Which functional should you use for the bulk modulus of a dense 5d metal, where a few per cent decide which element is called stiffer? Hexagonal rhenium is a useful test. "Osmium has the Lowest Experimentally Determined Compressibility" (2002, doi:10.1103/PhysRevLett.88.135701) lists 372 GPa for it, taken from an earlier compression experiment.

Three levels were run with VASP 6.6.1. LDA overbinds and should give a small, stiff crystal. PBEsol is meant to mend the lattice. In PBE+D3(BJ) a dispersion term contracts PBE's usually oversized cell. Cost need not guide the choice, since a curve of seven volumes takes minutes on one core.

| quantity | level | computed | measured | computed − measured | CPU time in min (processor) |
| --- | --- | --- | --- | --- | --- |
| bulk modulus (GPa) | LDA (equation of state) | 413.6 | 372 | +41.6 (+11.2 %) | 6.6 (Xeon 8375C) |
|  | PBE+D3(BJ) (equation of state) | 393.1 |  | +21.1 (+5.7 %) | 2.9 (Xeon 6975P) |
|  | PBEsol (equation of state) | 402.7 |  | +30.7 (+8.2 %) | 2.4 (Xeon 6975P) |

All three are too stiff. They treat static nuclei without spin-orbit coupling, and room temperature softens a metal this stiff by perhaps a per cent or two. The paper's own LDA moduli are 5–8 % high for every element but osmium. It blames partly LDA's small equilibrium volume and perhaps the missing spin-orbit coupling.

The volume argument can be tested. The relaxed cells fall short of the starting cell by 2.2 % (LDA), 1.1 % (PBEsol) and 0.4 % (PBE+D3), and that cell matches the measured volume cited in the paper, 14.713 Å³ per atom. With computed pressure derivatives of 4.4 to 4.5 (the measured one cited in the paper is 4.05), each missing per cent of volume adds about 4.5 % to the modulus. This covers roughly 10 of LDA's 11.2 %, 5 of PBEsol's 8.2 %, but only 2 of PBE+D3's 5.7 %. At the measured volume, which already contains thermal expansion, the levels would lie some 1, 3 and 4 % high, and PBE+D3 loses its lead.

So compute the whole curve, and read the modulus at the measured volume as well as at the minimum. PBEsol is a reasonable default, though these numbers do not single it out: PBE+D3 is closest at the minimum, LDA at the measured volume. One point of such a curve, stretched by about 6 % in volume, looks like this:

Input:

```
=== INCAR ===
PREC     = Accurate       # precision mode
ENCUT    = 600            # plane-wave cutoff, eV
EDIFF    = 1E-7           # SCF threshold, eV
ISMEAR   = 1              # smearing method
SIGMA    = 0.1            # smearing width, eV
LREAL    = False          # projectors in reciprocal space
LASPH    = True           # aspherical terms in the spheres
NELM     = 80             # most SCF steps
ALGO     = Normal         # electronic algorithm
ISIF     = 4              # what is computed and relaxed
LWAVE    = False          # write WAVECAR
LCHARG   = False          # write CHGCAR
GGA      = PS             # functional
IBRION   = 2              # ionic algorithm
NSW      = 40             # ionic steps
EDIFFG   = -0.01          # ionic threshold
=== KPOINTS ===
Automatic mesh
0
Gamma
  15 15 8
=== POSCAR ===
Re
1.0
    2.8020639426      0.0000000000      0.0000000000
   -1.4010319713      2.4266585573     -0.0000000000
   -0.0000000000      0.0000000000      4.5393417694
  Re
     2
Direct
     0.3333333332999970    0.6666666667000030    0.2500000000000000
     0.6666666667000030    0.3333333332999970    0.7500000000000000
=== PAW datasets ===
Re (PBE set)
[the cell comes from an earlier relaxation]
```

Launched with:

```
mpirun -np 1 vasp_std > vasp.out
```

What it prints ([...] marks what is left out):

```
--- OSZICAR ---
N       E                     dE             d eps       ncg     rms          rms(c)
[...]
DAV:  10    -0.266234039845E+02   -0.72459E-06   -0.49186E-05  5109   0.682E-02    0.742E-03
DAV:  11    -0.266234040734E+02   -0.88941E-07   -0.87870E-07  4652   0.179E-02
   1 F= -.26623404E+02 E0= -.26623719E+02  d E =-.266234E+02
--- OUTCAR ---
 The point group associated with its full space group is D_6h.
 Subroutine INISYM returns: Found 24 space group operations
 Found    135 irreducible k-points:
   k-points           NKPTS =    135   k-points in BZ     NKDIM =    135   number of bands    NBANDS=     11
[...]
  in kB     -204.7901436   -204.7901436   -205.9506938     -0.0000000      0.0000000      0.0000000
  external PRESSURE =    -205.1769937 kB  Pullay stress =       0.0000000 kB
[...]
 VOLUME and BASIS-vectors are now :
  energy-cutoff  :      600.00
  volume of cell :       30.87
      direct lattice vectors                 reciprocal lattice vectors
     2.802063943  0.000000000  0.000000000     0.356879793  0.206044645  0.000000000
    -1.401031971  2.426658557  0.000000000     0.000000000  0.412089289  0.000000000
     0.000000000  0.000000000  4.539341769     0.000000000  0.000000000  0.220296257
[...]
 POSITION                                       TOTAL-FORCE (eV/Angst)
     -0.00000      1.61777      1.13484        -0.000000     -0.000000      0.000000
      1.40103      0.80889      3.40451         0.000000      0.000000      0.000000
[...]
  FREE ENERGIE OF THE ION-ELECTRON SYSTEM (eV)
  free  energy   TOTEN  =       -26.6234040734 eV
  energy  without entropy=      -26.6243478657  energy(sigma->0) =      -26.62371867
[...]
 reached required accuracy - stopping structural energy minimisation
[...]
```

The run used 20 s of wall time (19 s of CPU time) on 1 MPI rank of Intel Xeon 6975P-C (Granite Rapids), shared host; peak memory 0.18 GiB.

`ISIF = 4` holds the volume while the shape may relax; the fit runs over seven such volumes. The external pressure is −20.5 GPa. The next point is compressed by about 4 %, with PBE+D3:

The input, as changes against the previous one (- removed, + added):

```diff
-INCAR: GGA = PS
+INCAR: GGA = PE
+INCAR: IVDW = 12
-POSCAR: 2.80206 0.00000 0.00000
-POSCAR: -1.40103 2.42666 -0.00000
-POSCAR: -0.00000 0.00000 4.53934
+POSCAR: 2.71656 0.00000 0.00000
+POSCAR: -1.35828 2.35261 0.00000
+POSCAR: 0.00000 0.00000 4.40179
```

Command:

```
mpirun -np 1 vasp_std > vasp.out
```

What it prints ([...] marks what is left out):

```
--- OSZICAR ---
N       E                     dE             d eps       ncg     rms          rms(c)
[...]
DAV:  10    -0.247243955495E+02   -0.14089E-04   -0.55101E-05  5007   0.663E-02    0.458E-03
DAV:  11    -0.247243954568E+02    0.92711E-07   -0.81605E-07  4431   0.200E-02
   1 F= -.26097181E+02 E0= -.26097303E+02  d E =-.260972E+02
--- OUTCAR ---
 The point group associated with its full space group is D_6h.
 Subroutine INISYM returns: Found 24 space group operations
 Found    135 irreducible k-points:
[...]
  in kB     176.21056   176.21056   176.85644    -0.00000     0.00000     0.00000
  external pressure =      176.43 kB  Pullay stress =        0.00 kB
[...]
 VOLUME and BASIS-vectors are now :
  energy-cutoff  :      600.00
  volume of cell :       28.13
      direct lattice vectors                 reciprocal lattice vectors
     2.716564963  0.000000000  0.000000000     0.368111941  0.212529528  0.000000000
    -1.358282482  2.352614269  0.000000000     0.000000000  0.425059056  0.000000000
     0.000000000  0.000000000  4.401790117     0.000000000  0.000000000  0.227180300
[...]
 POSITION                                       TOTAL-FORCE (eV/Angst)
     -0.00000      1.56841      1.10045        -0.000000      0.000000      0.000000
      1.35828      0.78420      3.30134         0.000000     -0.000000      0.000000
[...]
  FREE ENERGIE OF THE ION-ELECTRON SYSTEM (eV)
  free  energy   TOTEN  =       -26.0971810024 eV
  energy  without entropy=      -26.0975465444  energy(sigma->0) =      -26.09730285
[...]
 reached required accuracy - stopping structural energy minimisation
[...]
```

It took 29 s of wall time (28 s of CPU time) on 1 MPI rank of Intel Xeon 6975P-C (Granite Rapids), shared host; peak memory 0.19 GiB.

Here the pressure is +17.6 GPa. That is about 4.4 GPa for each per cent of volume, against about 3.4 in the stretched cell: the stiffening on compression used above, though seen here across two functionals. `IVDW = 12` adds the dispersion, about −1.4 eV per cell (the last `DAV` energy against `F`). Electrons in a metal screen such pair attractions, so the smaller miss is weak support for the term. A plain PBE curve would isolate its effect, but did not finish in time; nor did the AM05 and RPBE relaxations.

Handbooks, as recalled, list about 370 GPa for rhenium, though that figure may not be independent of this one, and other determinations, again recalled, lie a few per cent lower. A lower value would widen every miss without changing either order. The paper gives no error for the 372 GPa. Its own fits for osmium, iridium and ruthenium carry standard deviations of 12 to 18 GPa, and its finding that the form of the equation of state hardly matters covers only those three. An error of that size would leave PBE+D3 closest at the minimum, since all three levels lie more than 18 GPa above the measurement. It would blur the order at the measured volume, where they span only some 3 %. Nor does the measured 383 (14) GPa of iridium clearly exceed rhenium's.

A further doubt lies within LDA itself. The paper's full-potential LMTO calculation for hexagonal rhenium, also without spin-orbit coupling, gives 400.5 GPa at nearly the same volume as the LDA run, which gives 413.6: a gap wider than the steps between the functionals. One suspect is the frozen core: the 11 bands in the first output cannot hold both atoms' 5p shells as well as their outer electrons. Whether freezing them stiffens the crystal is conjecture until an LDA curve is run with 5p as valence.

Results with r2SCAN are not shown here.
